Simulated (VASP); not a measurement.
# Y7P8 (a cell with a defect) in VASP: notebook, part 2 of 2

VASP 6.6.1. The steps go on from the part before.

### Step 4. Single point, PBEsol

File INCAR:

```
SYSTEM = Y7P8
PREC = Accurate
ENCUT = 520
EDIFF = 1E-6
ISMEAR = 1
SIGMA = 0.15
LREAL = Auto
LASPH = .True.
NELM = 80
ALGO = Fast
ISIF = 2
LWAVE = .False.
LCHARG = .True.
GGA = PS
LELF = .True.
LVHAR = .True.
NBANDS = 72
```

File KPOINTS:

```
Automatic mesh
0
Gamma
  2 2 2
  0 0 0
```

File POSCAR:

```
Y7P8
1.0
    0.0000000000      5.6997880000      5.6997880000
    5.6997880000      0.0000000000      5.6997880000
    5.6997880000      5.6997880000      0.0000000000
Y P
7 8
Direct
    0.2491186514      0.2790638003      0.2500695640
    0.2241767589      0.2586455847      0.7590157739
    0.2491861101      0.7266440436      0.2501464967
    0.2733429735      0.7429860549      0.7412809038
    0.7580375796      0.2586477778      0.2251563567
    0.7482495840     -0.0909554882      0.7492010229
    0.7403040253      0.7429839496      0.2743198519
   -0.0071550030     -0.0125399401     -0.0061737384
    0.0573878362      0.0035761856      0.4420772316
   -0.0105670597      0.5291256447     -0.0095901812
   -0.0087944499      0.5022854359      0.5079721386
    0.4411244769      0.0035703082      0.0583421699
    0.5094813176      0.0091825345      0.5104581960
    0.5070127170      0.5022918396     -0.0078350283
    0.5066331414      0.4732731288      0.5076145815
```

Potentials or basis: VASP PAW PBE potentials, release 64 (Y_sv, P).

On the command line:

```console
> cat potpaw_PBE.64/Y_sv/POTCAR potpaw_PBE.64/P/POTCAR > POTCAR
> mpirun -np 1 vasp_std > vasp.out
```

OUTCAR:

```text
SYSTEM = Y7P8
   PREC = Accurate
   ENCUT = 520
   EDIFF = 1E-6
   ISMEAR = 1
   LREAL = Auto
   LASPH = .True.
   NELM = 80
   ISIF = 2
   GGA = PS

 ion  position               nearest neighbor table
   1  0.249  0.279  0.250-   9 2.71  12 2.71  14 2.75  11 2.75  10 2.96  13 2.97   3 3.61   5 3.93
                             2 3.93   4 3.93   7 3.93   7 4.15   4 4.15   2 4.15   5 4.15
   2  0.224  0.259  0.759-  11 2.76  15 2.85  13 2.85  10 2.87   8 2.87  12 2.96   6 3.71   5 3.76
                             1 3.93   3 3.94   4 4.04   4 4.04   3 4.13   1 4.15   5 4.30
   3  0.249  0.727  0.250-  12 2.72   9 2.72  14 2.76  11 2.76   8 2.92  15 2.94   1 3.61   5 3.94
                             2 3.94   4 3.95   7 3.95   7 4.13   4 4.13   2 4.13   5 4.13   6 4.29
   4  0.273  0.743  0.741-  14 2.76   8 2.84  10 2.85  13 2.87  15 2.88   9 2.96   6 3.72   7 3.76
                             1 3.93   3 3.95   2 4.04   2 4.04   3 4.13   1 4.15   7 4.30
   5  0.758  0.259  0.225-  14 2.76  15 2.85  13 2.85  10 2.87   8 2.87   9 2.96   6 3.71   2 3.76
                             1 3.93   3 3.94   7 4.04   7 4.04   3 4.13   1 4.15   2 4.30
   6  0.748  0.909  0.749-   9 2.60  12 2.60  13 2.94  10 2.97   5 3.71   2 3.71   4 3.72   7 3.72
                             3 4.29   3 4.29
   7  0.740  0.743  0.274-  11 2.76   8 2.84  10 2.85  13 2.87  15 2.88  12 2.96   6 3.72   4 3.76
                             1 3.93   3 3.95   5 4.04   5 4.04   3 4.13   1 4.15   4 4.30
   8  0.993  0.987  0.994-   7 2.84   4 2.84   2 2.87   5 2.87   3 2.92
   9  0.057  0.004  0.442-   6 2.60   1 2.71   3 2.72   4 2.96   5 2.96
  10  0.989  0.529  0.990-   7 2.85   4 2.85   5 2.87   2 2.87   1 2.96   6 2.97
  11  0.991  0.502  0.508-   1 2.75   3 2.76   2 2.76   7 2.76
  12  0.441  0.004  0.058-   6 2.60   1 2.71   3 2.72   7 2.96   2 2.96
  13  0.509  0.009  0.510-   2 2.85   5 2.85   4 2.87   7 2.87   6 2.94   1 2.97
  14  0.507  0.502  0.992-   1 2.75   3 2.76   5 2.76   4 2.76
  15  0.507  0.473  0.508-   5 2.85   2 2.85   4 2.88   7 2.88   3 2.94

  LATTYP: Found a face centered cubic cell.
 ALAT       =    11.3995760000

  Lattice vectors:

 A1 = (   0.0000000000,   5.6997880000,   5.6997880000)
 A2 = (   5.6997880000,   0.0000000000,   5.6997880000)
 A3 = (   5.6997880000,   5.6997880000,   0.0000000000)

Analysis of symmetry for initial positions (statically):
[... 180 lines left out ...]
  ---------------------------------------------------
  free energy    TOTEN  =      -110.70525378 eV

  energy without entropy =     -110.68665159  energy(sigma->0) =     -110.69905305

 E-fermi :   3.3862     XC(G=0):  -9.7503

 val. band max:        3.3685180289   @ k =   0.5000   0.0000   0.5000
 cond. band min:       3.4108028632   @ k =   0.5000   0.5000   0.5000
 fundamental gap:      0.0422848343
 Fermi energy:         3.3862342719

 k-point     1 :       0.0000    0.0000    0.0000
  band No.  band energies     occupation
      1     -38.8567      2.00000
      2     -38.4788      2.00000
      3     -38.4728      2.00000
      4     -38.4711      2.00000
      5     -38.4654      2.00000
      6     -38.1614      2.00000
[... 573 lines left out ...]
     69       6.7068      0.00000
     70       6.8522      0.00000
 [bands above 70 left out]

------------------------ aborting loop because EDIFF is reached ----------------------------------------

  FORCE on cell =-STRESS in cart. coord.  units (eV):
  Direction    XX          YY          ZZ          XY          YZ          ZX
  --------------------------------------------------------------------------------------
  -------------------------------------------------------------------------------------
  Total       -3.0009161    -11.9836975     -3.0004061      0.0403622      0.0421329     -2.4303298
  in kB      -12.9825000    -51.8436196    -12.9802937      0.1746139      0.1822746    -10.5140414
  external PRESSURE =     -25.9354711 kB  Pullay stress =       0.0000000 kB

 VOLUME and BASIS-vectors are now :
 -----------------------------------------------------------------------------
  energy-cutoff  :      520.00
  volume of cell :      370.34
      direct lattice vectors                 reciprocal lattice vectors
     0.000000000  5.699788000  5.699788000    -0.087722561  0.087722561  0.087722561
     5.699788000  0.000000000  5.699788000     0.087722561 -0.087722561  0.087722561
     5.699788000  5.699788000  0.000000000     0.087722561  0.087722561 -0.087722561

 POSITION                                       TOTAL-FORCE (eV/Angst)
 -----------------------------------------------------------------------------------
      3.01595      2.84527      3.01053         0.056232     -0.002900      0.055927
      5.80045      5.60399      2.75199         0.046632      0.041213      0.117206
      5.56750      2.84609      5.56203         0.175466      0.010042      0.175229
      8.46001      5.78314      5.79286         0.108065     -0.030285      0.043176
      2.75758      5.60400      5.79489         0.117259      0.041080      0.047271
      9.45165      8.53515      9.44622        -1.211244      0.036793     -1.211552
      5.79842      5.78314      8.45443         0.043247     -0.030222      0.107912
     11.29291     11.32360     11.28732         0.124189      0.155372      0.124196
      2.54013      2.84684      0.34748         0.250495     -0.003158     -0.006208
      8.66103     11.28468      8.65546         0.002102      0.061065      0.001444
      5.75825      8.54499      8.51258         0.030903     -0.002046      0.141424
      0.35289      2.84685      2.53467        -0.007099     -0.002439      0.250749
      2.96184      5.81344      2.95627        -0.007055     -0.098093     -0.007490
      8.51809      8.54499      5.75282         0.141431     -0.002187      0.031187
      5.59085      5.78100      5.58526         0.129377     -0.174235      0.129529
 -----------------------------------------------------------------------------------
    total drift:                                0.002857      0.001812      0.000662

  FREE ENERGIE OF THE ION-ELECTRON SYSTEM (eV)
  ---------------------------------------------------
  free  energy   TOTEN  =      -110.7052537771 eV

  energy  without entropy=     -110.6866515867  energy(sigma->0) =     -110.69905305
```

OSZICAR:

```text
N       E                     dE             d eps       ncg     rms          rms(c)
DAV:   1     0.693142689107E+03    0.69314E+03   -0.54161E+04  1152   0.150E+03
DAV:   2    -0.449296414457E+02   -0.73807E+03   -0.71297E+03  1352   0.365E+02
DAV:   3    -0.110488201732E+03   -0.65559E+02   -0.64347E+02  1520   0.773E+01
[... 16 lines left out ...]
RMM:  20    -0.110705244716E+03   -0.87829E-05   -0.85983E-05  1852   0.134E-02    0.399E-03
RMM:  21    -0.110705249020E+03   -0.43046E-05   -0.47878E-05  1467   0.867E-03    0.337E-03
RMM:  22    -0.110705251635E+03   -0.26150E-05   -0.24513E-05  1312   0.674E-03    0.941E-04
RMM:  23    -0.110705252924E+03   -0.12884E-05   -0.14781E-05  1151   0.513E-03    0.167E-03
RMM:  24    -0.110705253777E+03   -0.85348E-06   -0.85616E-06  1063   0.447E-03
   1 F= -.11070525E+03 E0= -.11069905E+03  d E =-.186022E-01
```

stdout:

```text
POSCAR found type information on POSCAR Y P
 POSCAR found :  2 types and      15 ions
 scaLAPACK will be used
 -----------------------------------------------------------------------------
|                                                                             |
|                                                                             |
|     You enforced a specific xc type in the INCAR file but a different       |
|     I HOPE YOU KNOW WHAT YOU ARE DOING!                                     |
|                                                                             |
 -----------------------------------------------------------------------------

 LDA part: xc-table for (Slater+PW92), standard interpolation
 POSCAR, INCAR and KPOINTS ok, starting setup
 FFT: planning ... GRIDC
 FFT: planning ... GRID_SOFT
 FFT: planning ... GRID
 WAVECAR not read
 entering main loop
WARNING in EDDRMM: call to ZHEGV failed, returncode =   6  3     25
WARNING in EDDRMM: call to ZHEGV failed, returncode =   8  4     27
WARNING in EDDRMM: call to ZHEGV failed, returncode =   6  3     26
WARNING in EDDRMM: call to ZHEGV failed, returncode =   6  3     19
WARNING in EDDRMM: call to ZHEGV failed, returncode =   6  3     38
```

It took 15 min on 1 thread of Intel Xeon Platinum 8259CL at 2.50GHz (Skylake/Cascade Lake), shared host; peak memory 0.55 GiB.

Results:

```yaml
Free_energy: -110.7053 eV
Pressure: -2.6 GPa
Largest_force: 1.714 eV/Å
Band_gap_on_the_k_mesh: none (metal or under the smearing width)
```

Forces on the atoms (eV/Å):
```
Y    0.056 -0.003  0.056
Y    0.047  0.041  0.117
Y    0.175  0.010  0.175
Y    0.108 -0.030  0.043
Y    0.117  0.041  0.047
Y   -1.211  0.037 -1.212
Y    0.043 -0.030  0.108
P    0.124  0.155  0.124
P    0.250 -0.003 -0.006
P    0.002  0.061  0.001
P    0.031 -0.002  0.141
P   -0.007 -0.002  0.251
P   -0.007 -0.098 -0.007
P    0.141 -0.002  0.031
P    0.129 -0.174  0.130
```

Levels at points of the mesh, in eV from the Fermi level:
```csv
k point,band 57,band 58,band 59,band 60,band 61,band 62
"(0.00, 0.00, 0.00)",-0.19,0.24,0.45,0.57,0.74,0.77
"(0.50, 0.00, 0.00)",-0.65,-0.31,-0.03,0.31,1.30,1.68
"(0.00, 0.50, 0.00)",-0.56,-0.09,0.03,0.08,1.64,1.81
"(0.00, 0.00, 0.50)",-0.65,-0.31,-0.03,0.31,1.30,1.68
"(0.50, 0.50, 0.50)",-0.56,-0.08,0.02,0.08,1.64,1.81
"(0.50, 0.50, 0.00)",-0.49,-0.14,-0.11,0.14,0.86,1.18
"(0.00, 0.50, 0.50)",-0.49,-0.14,-0.11,0.14,0.86,1.18
"(0.50, 0.00, 0.50)",-0.44,-0.21,-0.02,0.04,0.71,2.23
```

Caveat: the k mesh is coarse (spacing up to 0.48 Å⁻¹), so the values aren't converged; the PAW data sets were made with another functional, which shifts forces and pressure a little.

### Step 5. Single point, PBEsol

File INCAR:

```
PREC = Accurate
ENCUT = 520
EDIFF = 1E-6
ISMEAR = 1
SIGMA = 0.15
LREAL = Auto
LASPH = T
NELM = 80
ALGO = Fast
ISIF = 2
LWAVE = F
LCHARG = F
GGA = PS
NBANDS = 72
```

File KPOINTS:

```
Automatic mesh
0
Gamma
  2 2 2
```

File POSCAR:

```
Y7P8
1.0
    0.0000000000      5.6997880000      5.6997880000
    5.6997880000      0.0000000000      5.6997880000
    5.6997880000      5.6997880000      0.0000000000
Y P
7 8
Direct
    0.2492394454      0.2693198414      0.2500371944
    0.2321216158      0.2557472313      0.7575558951
    0.2493228696      0.7375955913      0.2501290399
    0.2660815630      0.7464710091      0.7424292798
    0.7567376190      0.2557488103      0.2329404181
    0.7488840813     -0.1764612122      0.7496835847
    0.7416124073      0.7464704828      0.2668975583
    0.0003054500     -0.0139008679      0.0011251296
    0.0343617166      0.0001099164      0.4649915927
   -0.0046792968      0.5146228246     -0.0038622489
   -0.0077940618      0.5080152981      0.5070315773
    0.4641896330      0.0001058811      0.0351642026
    0.5032466997      0.0066922664      0.5040635722
    0.5062269860      0.5080198597     -0.0069889442
    0.4987827617      0.4874716393      0.4996020905
```

On the command line:

```console
> cat potpaw_PBE.64/Y_sv/POTCAR potpaw_PBE.64/P/POTCAR > POTCAR
> mpirun -np 1 vasp_std > vasp.out
```

It took 21 min on 1 thread of Intel Xeon Platinum 8259CL at 2.50GHz (Skylake/Cascade Lake), shared host; peak memory 0.55 GiB.

It converged, with:

```yaml
Free_energy: -112.2176 eV
Pressure: -3.4 GPa
Largest_force: 1.305 eV/Å
Band_gap_on_the_k_mesh: none (metal or under the smearing width)
```

Forces on the atoms (eV/Å):
```
Y   -0.048 -0.008 -0.048
Y    0.022  0.077  0.126
Y    0.189  0.003  0.189
Y    0.121 -0.070  0.007
Y    0.126  0.077  0.022
Y   -0.922  0.027 -0.923
Y    0.007 -0.070  0.122
P    0.129  0.172  0.129
P    0.294 -0.002 -0.226
P   -0.036  0.128 -0.036
P    0.108  0.000  0.141
P   -0.227 -0.001  0.295
P   -0.037 -0.144 -0.037
P    0.142  0.000  0.107
P    0.133 -0.188  0.133
```

Stress tensor (GPa, compression positive):
```
-2.89  0.01 -0.52
 0.01 -4.39  0.01
-0.52  0.01 -2.89
```

Levels at points of the mesh, in eV from the Fermi level:
| k point | band 55 | band 56 | band 57 | band 58 | band 59 | band 60 | band 61 | band 62 |
| --- | --- | --- | --- | --- | --- | --- | --- | --- |
| (0.00, 0.00, 0.00) | -0.38 | -0.33 | -0.29 | 0.26 | 0.29 | 0.48 | 0.66 | 0.70 |
| (0.50, 0.00, 0.00) | -1.02 | -0.93 | -0.82 | -0.69 | 0.07 | 0.28 | 1.69 | 1.75 |
| (0.00, 0.50, 0.00) | -0.92 | -0.91 | -0.81 | -0.79 | 0.07 | 0.08 | 1.82 | 1.92 |
| (0.00, 0.00, 0.50) | -1.02 | -0.93 | -0.82 | -0.69 | 0.07 | 0.28 | 1.69 | 1.75 |
| (0.50, 0.50, 0.50) | -0.92 | -0.91 | -0.81 | -0.79 | 0.07 | 0.08 | 1.82 | 1.91 |
| (0.50, 0.50, 0.00) | -1.04 | -0.57 | -0.28 | -0.22 | -0.10 | 0.08 | 0.72 | 1.35 |
| (0.00, 0.50, 0.50) | -1.04 | -0.57 | -0.28 | -0.22 | -0.10 | 0.08 | 0.72 | 1.35 |
| (0.50, 0.00, 0.50) | -1.21 | -0.69 | -0.35 | -0.19 | -0.14 | -0.11 | 0.64 | 1.79 |

Caveat: the k mesh is coarse (spacing up to 0.48 Å⁻¹), so the values aren't converged; the PAW data sets were made with another functional, which shifts forces and pressure a little.

### Step 6. Single point, PBEsol

File INCAR:

```
  PREC = Accurate
  ENCUT = 520
  EDIFF = 1E-6
  ISMEAR = 1
  SIGMA = 0.15
  LREAL = Auto
  LASPH = T
  NELM = 80
  ALGO = Fast
  ISIF = 2
  LWAVE = F
  LCHARG = F
  GGA = PS
  NBANDS = 72
```

File KPOINTS:

```
regular mesh
0
Gamma
  2 2 2
```

File POSCAR:

```
Y7P8
1.0
    0.0000000000      5.6997880000      5.6997880000
    5.6997880000      0.0000000000      5.6997880000
    5.6997880000      5.6997880000      0.0000000000
Y P
7 8
Direct
    0.2492526038      0.2509237186      0.2499838590
    0.2493027811      0.2509102093      0.7499764904
    0.2493026056      0.7508905594      0.2499671918
    0.2492620778      0.7509588076      0.7499461383
    0.7493002371      0.2509183675      0.2499255235
    0.7492841839     -0.2490531227      0.7499498227
    0.7493022548      0.7509221396      0.2499670163
    0.0061470707     -0.0059453088      0.0067665675
    0.0061278595     -0.0059403087      0.4931557981
   -0.0006302866      0.5008245043     -0.0000172813
    0.0061623345      0.5076560742      0.4931943083
    0.4925296344     -0.0059787311      0.0068268329
    0.4993772575      0.0008204691      0.4999797361
    0.4925012123      0.5076859876      0.0067826207
    0.4925181428      0.5076827419      0.4931404466
```

Potentials or basis: VASP PAW PBE potentials, release 64 (Y_sv, P).

On the command line:

```console
> cat potpaw_PBE.64/Y_sv/POTCAR potpaw_PBE.64/P/POTCAR > POTCAR
> mpirun -np 1 vasp_std > vasp.out
```

It took 18 min on 1 thread of Intel Xeon Platinum 8259CL at 2.50GHz (Skylake/Cascade Lake), shared host; peak memory 0.54 GiB.

The run converged. Its results:

- Free energy: -112.7674 eV
- Pressure: -3.3 GPa
- Largest force: 0.012 eV/Å
- Band gap on the k mesh: none (metal or under the smearing width)

Forces in eV/Å, atoms in the order of the input:
```
Y    0.000  0.000  0.001
Y    0.000  0.000  0.000
Y    0.000  0.000  0.000
Y    0.000  0.000  0.000
Y    0.001  0.000  0.000
Y    0.000  0.000 -0.001
Y    0.000  0.000  0.000
P    0.001  0.012  0.000
P   -0.012  0.000  0.000
P   -0.001  0.000  0.000
P    0.000 -0.001  0.011
P    0.001 -0.001 -0.011
P    0.000  0.000 -0.001
P    0.010  0.000  0.000
P   -0.001 -0.010  0.000
```

Levels at points of the mesh, in eV from the Fermi level:
| k point | band 55 | band 56 | band 57 | band 58 | band 59 | band 60 | band 61 | band 62 |
| --- | --- | --- | --- | --- | --- | --- | --- | --- |
| (0.00, 0.00, 0.00) | -0.24 | -0.24 | -0.24 | 0.22 | 0.22 | 0.22 | 0.82 | 0.82 |
| (0.50, 0.00, 0.00) | -0.95 | -0.95 | -0.94 | -0.94 | 0.15 | 0.15 | 1.90 | 2.01 |
| (0.00, 0.50, 0.00) | -0.95 | -0.95 | -0.94 | -0.94 | 0.15 | 0.15 | 1.90 | 2.01 |
| (0.00, 0.00, 0.50) | -0.95 | -0.95 | -0.94 | -0.94 | 0.15 | 0.15 | 1.90 | 2.01 |
| (0.50, 0.50, 0.50) | -0.95 | -0.95 | -0.94 | -0.94 | 0.15 | 0.15 | 1.90 | 2.01 |
| (0.50, 0.50, 0.00) | -1.25 | -0.62 | -0.12 | -0.12 | -0.08 | -0.08 | 0.61 | 1.48 |
| (0.00, 0.50, 0.50) | -1.25 | -0.62 | -0.12 | -0.12 | -0.08 | -0.08 | 0.61 | 1.48 |
| (0.50, 0.00, 0.50) | -1.25 | -0.62 | -0.12 | -0.12 | -0.08 | -0.08 | 0.61 | 1.48 |

Caveat: the k mesh is coarse (spacing up to 0.48 Å⁻¹), so the values aren't converged; the PAW data sets were made with another functional, which shifts forces and pressure a little.
